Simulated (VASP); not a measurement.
# PbAu2 (Fd-3m) in VASP: further runs

Runs on PbAu2. Level: r2SCAN. Tasks: single point.

Everything below comes from runs of VASP 6.6.1. Logs are shortened: lines on timing, memory, paths and dates and some standing lists are left out, and cuts for length are marked.

**1. The cell of the first run**

The structure is cubic, space group Fd-3m (No. 227). Conventional cell: a = 7.927 Å, b = 7.927 Å, c = 7.927 Å, α = 90.00°, β = 90.00°, γ = 90.00°. Pb (site symmetry -43m) has 12 Au at 3.29 Å and 4 Pb at 3.43 Å within 4.3 Å. Within 3.7 Å of Au (site symmetry -3m) lie 6 Au at 2.80 Å and 6 Pb at 3.29 Å.

**2. Single point, r2SCAN**

File POSCAR:

```
PbAu2
1.0
    0.0000000000      3.9635000000      3.9635000000
    3.9635000000      0.0000000000      3.9635000000
    3.9635000000      3.9635000000      0.0000000000
Pb Au
2 4
Direct
    0.0000000000      0.0000000000      0.0000000000
    0.2500000000      0.2500000000      0.2500000000
    0.6250000000      0.6250000000      0.6250000000
    0.1250000000      0.6250000000      0.6250000000
    0.6250000000      0.6250000000      0.1250000000
    0.6250000000      0.1250000000      0.6250000000
```

File INCAR.step1:

```
PREC = Accurate ; ENCUT = 520
ISMEAR = 1 ; SIGMA = 0.1
LREAL = F ; LASPH = T
NELM = 60 ; NBANDS = 45
GGA = PE ; ALGO = Normal
EDIFF = 1E-4 ; LWAVE = T
LCHARG = F
```

File INCAR.step2:

```
PREC = Accurate ; ENCUT = 520
EDIFF = 1E-6 ; ISMEAR = 1
SIGMA = 0.1 ; LREAL = F
LASPH = T ; NELM = 60
ALGO = Normal ; ISIF = 2
LWAVE = F ; LCHARG = F
METAGGA = R2SCAN ; LMIXTAU = T
NBANDS = 45 ; ISTART = 1
```

File KPOINTS:

```
regular mesh
0
Gamma
  5 5 5
```

Potentials or basis: VASP PAW PBE potentials, release 64 (Pb_d, Au).

Run with:

```
$ cat potpaw_PBE.64/Pb_d/POTCAR potpaw_PBE.64/Au/POTCAR > POTCAR
$ cp INCAR.step1 INCAR
$ mpirun -np 1 vasp_std > vasp.out
$ cp INCAR.step2 INCAR
$ mpirun -np 1 vasp_std > vasp.out
```

OUTCAR:

```text
PREC = Accurate
   ENCUT = 520
   EDIFF = 1E-6
   ISMEAR = 1
   LREAL = F
   LASPH = T
   NELM = 60
   ISIF = 2
   METAGGA = R2SCAN
   ISTART = 1

 ion  position               nearest neighbor table
   1  0.000  0.000  0.000-   3 3.29   5 3.29   3 3.29   5 3.29   4 3.29   6 3.29   4 3.29   6 3.29
                             6 3.29   3 3.29   5 3.29   4 3.29   2 3.43   2 3.43   2 3.43   2 3.43
   2  0.250  0.250  0.250-   4 3.29   6 3.29   4 3.29   6 3.29   3 3.29   5 3.29   3 3.29   5 3.29
                             3 3.29   5 3.29   4 3.29   6 3.29   1 3.43   1 3.43   1 3.43   1 3.43
   3  0.625  0.625  0.625-   4 2.80   5 2.80   6 2.80   5 2.80   6 2.80   4 2.80   1 3.29   2 3.29
                             1 3.29   2 3.29   1 3.29   2 3.29
   4  0.125  0.625  0.625-   3 2.80   5 2.80   6 2.80   3 2.80   5 2.80   6 2.80   2 3.29   2 3.29
                             1 3.29   1 3.29   2 3.29   1 3.29
   5  0.625  0.625  0.125-   3 2.80   3 2.80   4 2.80   6 2.80   6 2.80   4 2.80   1 3.29   2 3.29
                             1 3.29   2 3.29   1 3.29   2 3.29
   6  0.625  0.125  0.625-   3 2.80   5 2.80   3 2.80   4 2.80   5 2.80   4 2.80   2 3.29   2 3.29
                             1 3.29   1 3.29   1 3.29   2 3.29

  LATTYP: Found a face centered cubic cell.
 ALAT       =     7.9270000000

  Lattice vectors:

 A1 = (   0.0000000000,   3.9635000000,   3.9635000000)
 A2 = (   3.9635000000,   0.0000000000,   3.9635000000)
 A3 = (   3.9635000000,   3.9635000000,   0.0000000000)

Analysis of symmetry for initial positions (statically):
=====================================================================
 Subroutine PRICEL returns:
 Original cell was already a primitive cell.

 Routine SETGRP: Setting up the symmetry group for a
 face centered cubic supercell.

 Subroutine GETGRP returns: Found 48 space group operations
 (whereof 24 operations were pure point group operations)
 out of a pool of 48 trial point group operations.

The static configuration has the point symmetry T_d .
 The point group associated with its full space group is O_h .

Analysis of symmetry for dynamics (positions and initial velocities):
=====================================================================
 Subroutine PRICEL returns:
 Original cell was already a primitive cell.

 Routine SETGRP: Setting up the symmetry group for a
 face centered cubic supercell.

 Subroutine GETGRP returns: Found 48 space group operations
 (whereof 24 operations were pure point group operations)
 out of a pool of 48 trial point group operations.

The dynamic configuration has the point symmetry T_d .
 The point group associated with its full space group is O_h .

[... 96 lines left out ...]
   NFREE  =      0    steps in history (QN), initial steepest desc. (CG)
   ISIF   =      2    stress and relaxation
   ISYM   =      2    0-nonsym 1-usesym 2-fastsym
   POTIM  = 0.5000    time-step for ionic-motion
   TEBEG  =    0.0;   TEEND  =   0.0 temperature during run
   PSTRESS=    0.0 pullay stress
   NELECT =      72.0000    total number of electrons
   NUPDOWN=      -1.0000    fix difference up-down
   EMIN   =  10.00;   EMAX   =-10.00  energy-range for DOS
   EFERMI =   0.00;   METHOD = LEGACY
   ISMEAR =     1;   SIGMA  =   0.10  broadening in eV -4-tet -1-fermi 0-gaus
   EFERMI_NEDOS =   21; number of points for ismear=-14 and -15
   IALGO  =     38    algorithm
   IMIX   =      4    mixing-type and parameters
     AMIX     =   0.40;   BMIX     =  1.00
     AMIX_MAG =   1.60;   BMIX_MAG =  1.00
  volume/ion in A,a.u.               =      20.75       140.06
  Fermi-wavevector in a.u.,A,eV,Ry     =   1.363840  2.577284 25.307652  1.860060
  Thomas-Fermi vector in A             =   2.490208
   LORBIT       =      0    0 simple, 1 ext, 2 COOP (PROOUT), +10 PAW based schemes
   METAGGA = R2SCAN    functional components
   LHFCALC =     F    Hartree Fock is set to
   AEXX    =    0.0000 exact exchange contribution
   IVDW    =     0    specifies the selected vdW correction
   LEPSILON=     F    determine dielectric tensor
   LRPA    =     F    only Hartree local field effects (RPA)
 non-spin polarized calculation
 Methfessel and Paxton  Order N= 1 SIGMA  =   0.10
  energy-cutoff  :      520.00
  volume of cell :      124.53
 maximum number of plane-waves:      3383
 NGX is ok and might be reduce to    42
   NGX = 21   NGY = 21   NGZ = 21

 number of electron      71.9999999 magnetization

 Free energy of the ion-electron system (eV)
  ---------------------------------------------------
  ext. energy  EPLUGINS =         0.00000000
  ---------------------------------------------------
  free energy    TOTEN  =      -315.19927474 eV

  energy without entropy =     -315.20136406  energy(sigma->0) =     -315.19997118

 E-fermi :   8.3971     XC(G=0): -12.5708

 val. band max:        8.3171122864   @ k =  -0.4000   0.4000   0.2000
 cond. band min:       8.6125072599   @ k =  -0.2000   0.2000   0.0000
 fundamental gap:      0.2953949735
 Fermi energy:         8.3971289443

 k-point     1 :       0.0000    0.0000    0.0000
  band No.  band energies     occupation
      1      -8.9677      2.00000
      2      -8.9677      2.00000
      3      -8.9677      2.00000
      4      -8.9415      2.00000
      5      -8.9415      2.00000
      6      -8.7948      2.00000
[... 469 lines left out ...]
     44      15.4417      0.00000
     45      15.7810      0.00000

------------------------ aborting loop because EDIFF is reached ----------------------------------------

  FORCE on cell =-STRESS in cart. coord.  units (eV):
  Direction    XX          YY          ZZ          XY          YZ          ZX
  --------------------------------------------------------------------------------------
  -------------------------------------------------------------------------------------
  Total        3.7837115      3.7837115      3.7837115     -0.0000000      0.0000000      0.0000000
  in kB       48.6812833     48.6812833     48.6812833     -0.0000000      0.0000000      0.0000000
  external PRESSURE =      48.6812833 kB  Pullay stress =       0.0000000 kB

 VOLUME and BASIS-vectors are now :
 -----------------------------------------------------------------------------
  energy-cutoff  :      520.00
  volume of cell :      124.53
      direct lattice vectors                 reciprocal lattice vectors
     0.000000000  3.963500000  3.963500000    -0.126151129  0.126151129  0.126151129
     3.963500000  0.000000000  3.963500000     0.126151129 -0.126151129  0.126151129
     3.963500000  3.963500000  0.000000000     0.126151129  0.126151129 -0.126151129

 POSITION                                       TOTAL-FORCE (eV/Angst)
 -----------------------------------------------------------------------------------
      0.00000      0.00000      0.00000        -0.000000      0.000000     -0.000000
      1.98175      1.98175      1.98175         0.000000      0.000000      0.000000
      4.95437      4.95437      4.95437        -0.000000     -0.000000      0.000000
      4.95437      2.97262      2.97262        -0.000000     -0.000000      0.000000
      2.97262      2.97262      4.95437        -0.000000     -0.000000      0.000000
      2.97262      4.95437      2.97262        -0.000000     -0.000000      0.000000
 -----------------------------------------------------------------------------------
    total drift:                                0.000000      0.000000      0.000000

  FREE ENERGIE OF THE ION-ELECTRON SYSTEM (eV)
  ---------------------------------------------------
  free  energy   TOTEN  =      -315.1992747361 eV

  energy  without entropy=     -315.2013640567  energy(sigma->0) =     -315.19997118
```

OSZICAR.step1:

```text
N       E                     dE             d eps       ncg     rms          rms(c)
DAV:   1     0.779495419772E+03    0.77950E+03   -0.34385E+04   900   0.182E+03
DAV:   2     0.626061347661E+02   -0.71689E+03   -0.68869E+03   936   0.484E+02
DAV:   3    -0.180285868865E+02   -0.80635E+02   -0.76979E+02  1005   0.175E+02
DAV:   4    -0.214458746635E+02   -0.34173E+01   -0.33859E+01  1041   0.348E+01
DAV:   5    -0.215822487039E+02   -0.13637E+00   -0.13634E+00  1237   0.741E+00    0.152E+01
DAV:   6    -0.203437480280E+02    0.12385E+01   -0.45520E+00   963   0.117E+01    0.108E+01
DAV:   7    -0.202857510853E+02    0.57997E-01   -0.20332E-01   987   0.271E+00    0.557E+00
DAV:   8    -0.202667437070E+02    0.19007E-01   -0.52785E-02  1191   0.142E+00    0.344E-01
DAV:   9    -0.202657211723E+02    0.10225E-02   -0.66037E-03  1186   0.730E-01    0.895E-02
DAV:  10    -0.202657137466E+02    0.74257E-05   -0.54827E-04   900   0.144E-01
   1 F= -.20265714E+02 E0= -.20266426E+02  d E =0.213629E-02
```

It took 5.1 min on 1 thread of Intel Xeon 8259CL, shared host; peak memory 0.3 GiB.

What came out:

```yaml
Free_energy: -315.1993 eV
Pressure: 4.9 GPa
```

Levels at points of the mesh, in eV from the Fermi level:
```
           k point  band 33  band 34  band 35  band 36  band 37  band 38  band 39  band 40
(0.00, 0.00, 0.00)    -1.40    -0.70    -0.70    -0.70     0.74     1.66     1.66     1.66
```

Caveat: the cell stands under pressure; the PAW data sets were made with another functional, which shifts forces and pressure a little; spin-orbit coupling is left out, which moves the levels of the heavy elements.

**3. Single point, r2SCAN**

POSCAR is that of step 2.

File INCAR.step1:

```
SYSTEM = PbAu2
PREC     = Accurate       ! precision mode
ENCUT    = 520            ! plane-wave cutoff, eV
ISMEAR   = 1              ! smearing method
SIGMA    = 0.1            ! smearing width, eV
LREAL    = .FALSE.        ! projectors in reciprocal space
LASPH    = .TRUE.         ! aspherical terms in the spheres
NELM     = 100            ! most SCF steps
NBANDS   = 45             ! bands
GGA      = PE             ! functional
ALGO     = Normal         ! electronic algorithm
EDIFF    = 1E-4           ! SCF threshold, eV
LWAVE    = .TRUE.         ! write WAVECAR
LCHARG   = .FALSE.        ! write CHGCAR
```

File INCAR.step2:

```
SYSTEM = PbAu2
PREC     = Accurate       ! precision mode
ENCUT    = 520            ! plane-wave cutoff, eV
EDIFF    = 1E-6           ! SCF threshold, eV
ISMEAR   = 1              ! smearing method
SIGMA    = 0.1            ! smearing width, eV
LREAL    = .FALSE.        ! projectors in reciprocal space
LASPH    = .TRUE.         ! aspherical terms in the spheres
NELM     = 100            ! most SCF steps
ALGO     = Normal         ! electronic algorithm
ISIF     = 2              ! what is computed and relaxed
LWAVE    = .FALSE.        ! write WAVECAR
LCHARG   = .FALSE.        ! write CHGCAR
METAGGA  = R2SCAN         ! meta-GGA
LMIXTAU  = .TRUE.       
NBANDS   = 45             ! bands
ISTART   = 1
```

File KPOINTS:

```
Automatic mesh
0
G
  5 5 5
  0 0 0
```

Potentials or basis: VASP PAW PBE potentials, release 64 (Pb_d, Au).

Run with:

```
$ cat potpaw_PBE.64/Pb_d/POTCAR potpaw_PBE.64/Au/POTCAR > POTCAR
$ cp INCAR.step1 INCAR
$ mpirun -np 1 vasp_std > vasp.out
$ cp INCAR.step2 INCAR
$ mpirun -np 1 vasp_std > vasp.out
```

OUTCAR:

```text
SYSTEM = PbAu2
   PREC = Accurate
   ENCUT = 520
   EDIFF = 1E-6
   ISMEAR = 1
   LREAL = .FALSE.
   LASPH = .TRUE.
   NELM = 100
   ISIF = 2
   METAGGA = R2SCAN
   ISTART = 1

 ion  position               nearest neighbor table
   1  0.000  0.000  0.000-   3 3.29   5 3.29   3 3.29   5 3.29   4 3.29   6 3.29   4 3.29   6 3.29
                             6 3.29   3 3.29   5 3.29   4 3.29   2 3.43   2 3.43   2 3.43   2 3.43
   2  0.250  0.250  0.250-   4 3.29   6 3.29   4 3.29   6 3.29   3 3.29   5 3.29   3 3.29   5 3.29
                             3 3.29   5 3.29   4 3.29   6 3.29   1 3.43   1 3.43   1 3.43   1 3.43
   3  0.625  0.625  0.625-   4 2.80   5 2.80   6 2.80   5 2.80   6 2.80   4 2.80   1 3.29   2 3.29
                             1 3.29   2 3.29   1 3.29   2 3.29
   4  0.125  0.625  0.625-   3 2.80   5 2.80   6 2.80   3 2.80   5 2.80   6 2.80   2 3.29   2 3.29
                             1 3.29   1 3.29   2 3.29   1 3.29
   5  0.625  0.625  0.125-   3 2.80   3 2.80   4 2.80   6 2.80   6 2.80   4 2.80   1 3.29   2 3.29
                             1 3.29   2 3.29   1 3.29   2 3.29
   6  0.625  0.125  0.625-   3 2.80   5 2.80   3 2.80   4 2.80   5 2.80   4 2.80   2 3.29   2 3.29
                             1 3.29   1 3.29   1 3.29   2 3.29

  LATTYP: Found a face centered cubic cell.
 ALAT       =     7.9270000000

[... 183 lines left out ...]
 k-point     1 :       0.0000    0.0000    0.0000
  band No.  band energies     occupation
      1      -8.9677      2.00000
      2      -8.9677      2.00000
      3      -8.9677      2.00000
      4      -8.9415      2.00000
      5      -8.9415      2.00000
      6      -8.7948      2.00000
[... 469 lines left out ...]
     44      15.4417      0.00000
     45      15.7810      0.00000

------------------------ aborting loop because EDIFF is reached ----------------------------------------

  FORCE on cell =-STRESS in cart. coord.  units (eV):
  Direction    XX          YY          ZZ          XY          YZ          ZX
  --------------------------------------------------------------------------------------
  -------------------------------------------------------------------------------------
  Total        3.7837115      3.7837115      3.7837115     -0.0000000      0.0000000      0.0000000
  in kB       48.6812833     48.6812833     48.6812833     -0.0000000      0.0000000      0.0000000
  external PRESSURE =      48.6812833 kB  Pullay stress =       0.0000000 kB

 VOLUME and BASIS-vectors are now :
 -----------------------------------------------------------------------------
  energy-cutoff  :      520.00
  volume of cell :      124.53
      direct lattice vectors                 reciprocal lattice vectors
     0.000000000  3.963500000  3.963500000    -0.126151129  0.126151129  0.126151129
     3.963500000  0.000000000  3.963500000     0.126151129 -0.126151129  0.126151129
     3.963500000  3.963500000  0.000000000     0.126151129  0.126151129 -0.126151129

 POSITION                                       TOTAL-FORCE (eV/Angst)
 -----------------------------------------------------------------------------------
      0.00000      0.00000      0.00000        -0.000000      0.000000     -0.000000
      1.98175      1.98175      1.98175         0.000000      0.000000      0.000000
      4.95437      4.95437      4.95437        -0.000000     -0.000000      0.000000
      4.95437      2.97262      2.97262        -0.000000     -0.000000      0.000000
      2.97262      2.97262      4.95437        -0.000000     -0.000000      0.000000
      2.97262      4.95437      2.97262        -0.000000     -0.000000      0.000000
 -----------------------------------------------------------------------------------
    total drift:                                0.000000      0.000000      0.000000

  FREE ENERGIE OF THE ION-ELECTRON SYSTEM (eV)
  ---------------------------------------------------
  free  energy   TOTEN  =      -315.1992747361 eV

  energy  without entropy=     -315.2013640567  energy(sigma->0) =     -315.19997118
```

OUTCAR.step1:

```text
SYSTEM = PbAu2
   PREC = Accurate
   ENCUT = 520
   ISMEAR = 1
   LREAL = .FALSE.
   LASPH = .TRUE.
[... 708 lines left out ...]
      4.95437      2.97262      2.97262         0.000000      0.000000      0.000000
      2.97262      2.97262      4.95437         0.000000      0.000000      0.000000
      2.97262      4.95437      2.97262         0.000000      0.000000      0.000000
 -----------------------------------------------------------------------------------
    total drift:                                0.000000      0.000000      0.000000

  FREE ENERGIE OF THE ION-ELECTRON SYSTEM (eV)
  ---------------------------------------------------
  free  energy   TOTEN  =       -20.2657137466 eV

  energy  without entropy=      -20.2678500368  energy(sigma->0) =      -20.26642584
```

OSZICAR.step1:

```text
N       E                     dE             d eps       ncg     rms          rms(c)
DAV:   1     0.779495419772E+03    0.77950E+03   -0.34385E+04   900   0.182E+03
DAV:   2     0.626061347661E+02   -0.71689E+03   -0.68869E+03   936   0.484E+02
DAV:   3    -0.180285868865E+02   -0.80635E+02   -0.76979E+02  1005   0.175E+02
DAV:   4    -0.214458746635E+02   -0.34173E+01   -0.33859E+01  1041   0.348E+01
DAV:   5    -0.215822487039E+02   -0.13637E+00   -0.13634E+00  1237   0.741E+00    0.152E+01
DAV:   6    -0.203437480280E+02    0.12385E+01   -0.45520E+00   963   0.117E+01    0.108E+01
DAV:   7    -0.202857510853E+02    0.57997E-01   -0.20332E-01   987   0.271E+00    0.557E+00
DAV:   8    -0.202667437070E+02    0.19007E-01   -0.52785E-02  1191   0.142E+00    0.344E-01
DAV:   9    -0.202657211723E+02    0.10225E-02   -0.66037E-03  1186   0.730E-01    0.895E-02
DAV:  10    -0.202657137466E+02    0.74257E-05   -0.54827E-04   900   0.144E-01
   1 F= -.20265714E+02 E0= -.20266426E+02  d E =0.213629E-02
```

Run time: 4.3 min. Hardware: 1 thread of Intel Xeon 8259CL, shared host; peak memory 0.31 GiB.

Results:

| Property | Result |
| --- | --- |
| Free energy | -315.1993 eV |
| Pressure | 4.9 GPa |

Levels at points of the mesh, in eV from the Fermi level:
| k point | band 33 | band 34 | band 35 | band 36 | band 37 | band 38 | band 39 | band 40 |
| --- | --- | --- | --- | --- | --- | --- | --- | --- |
| (0.00, 0.00, 0.00) | -1.40 | -0.70 | -0.70 | -0.70 | 0.74 | 1.66 | 1.66 | 1.66 |

Caveat: the cell stands under pressure; the PAW data sets were made with another functional, which shifts forces and pressure a little; spin-orbit coupling is left out, which moves the levels of the heavy elements.
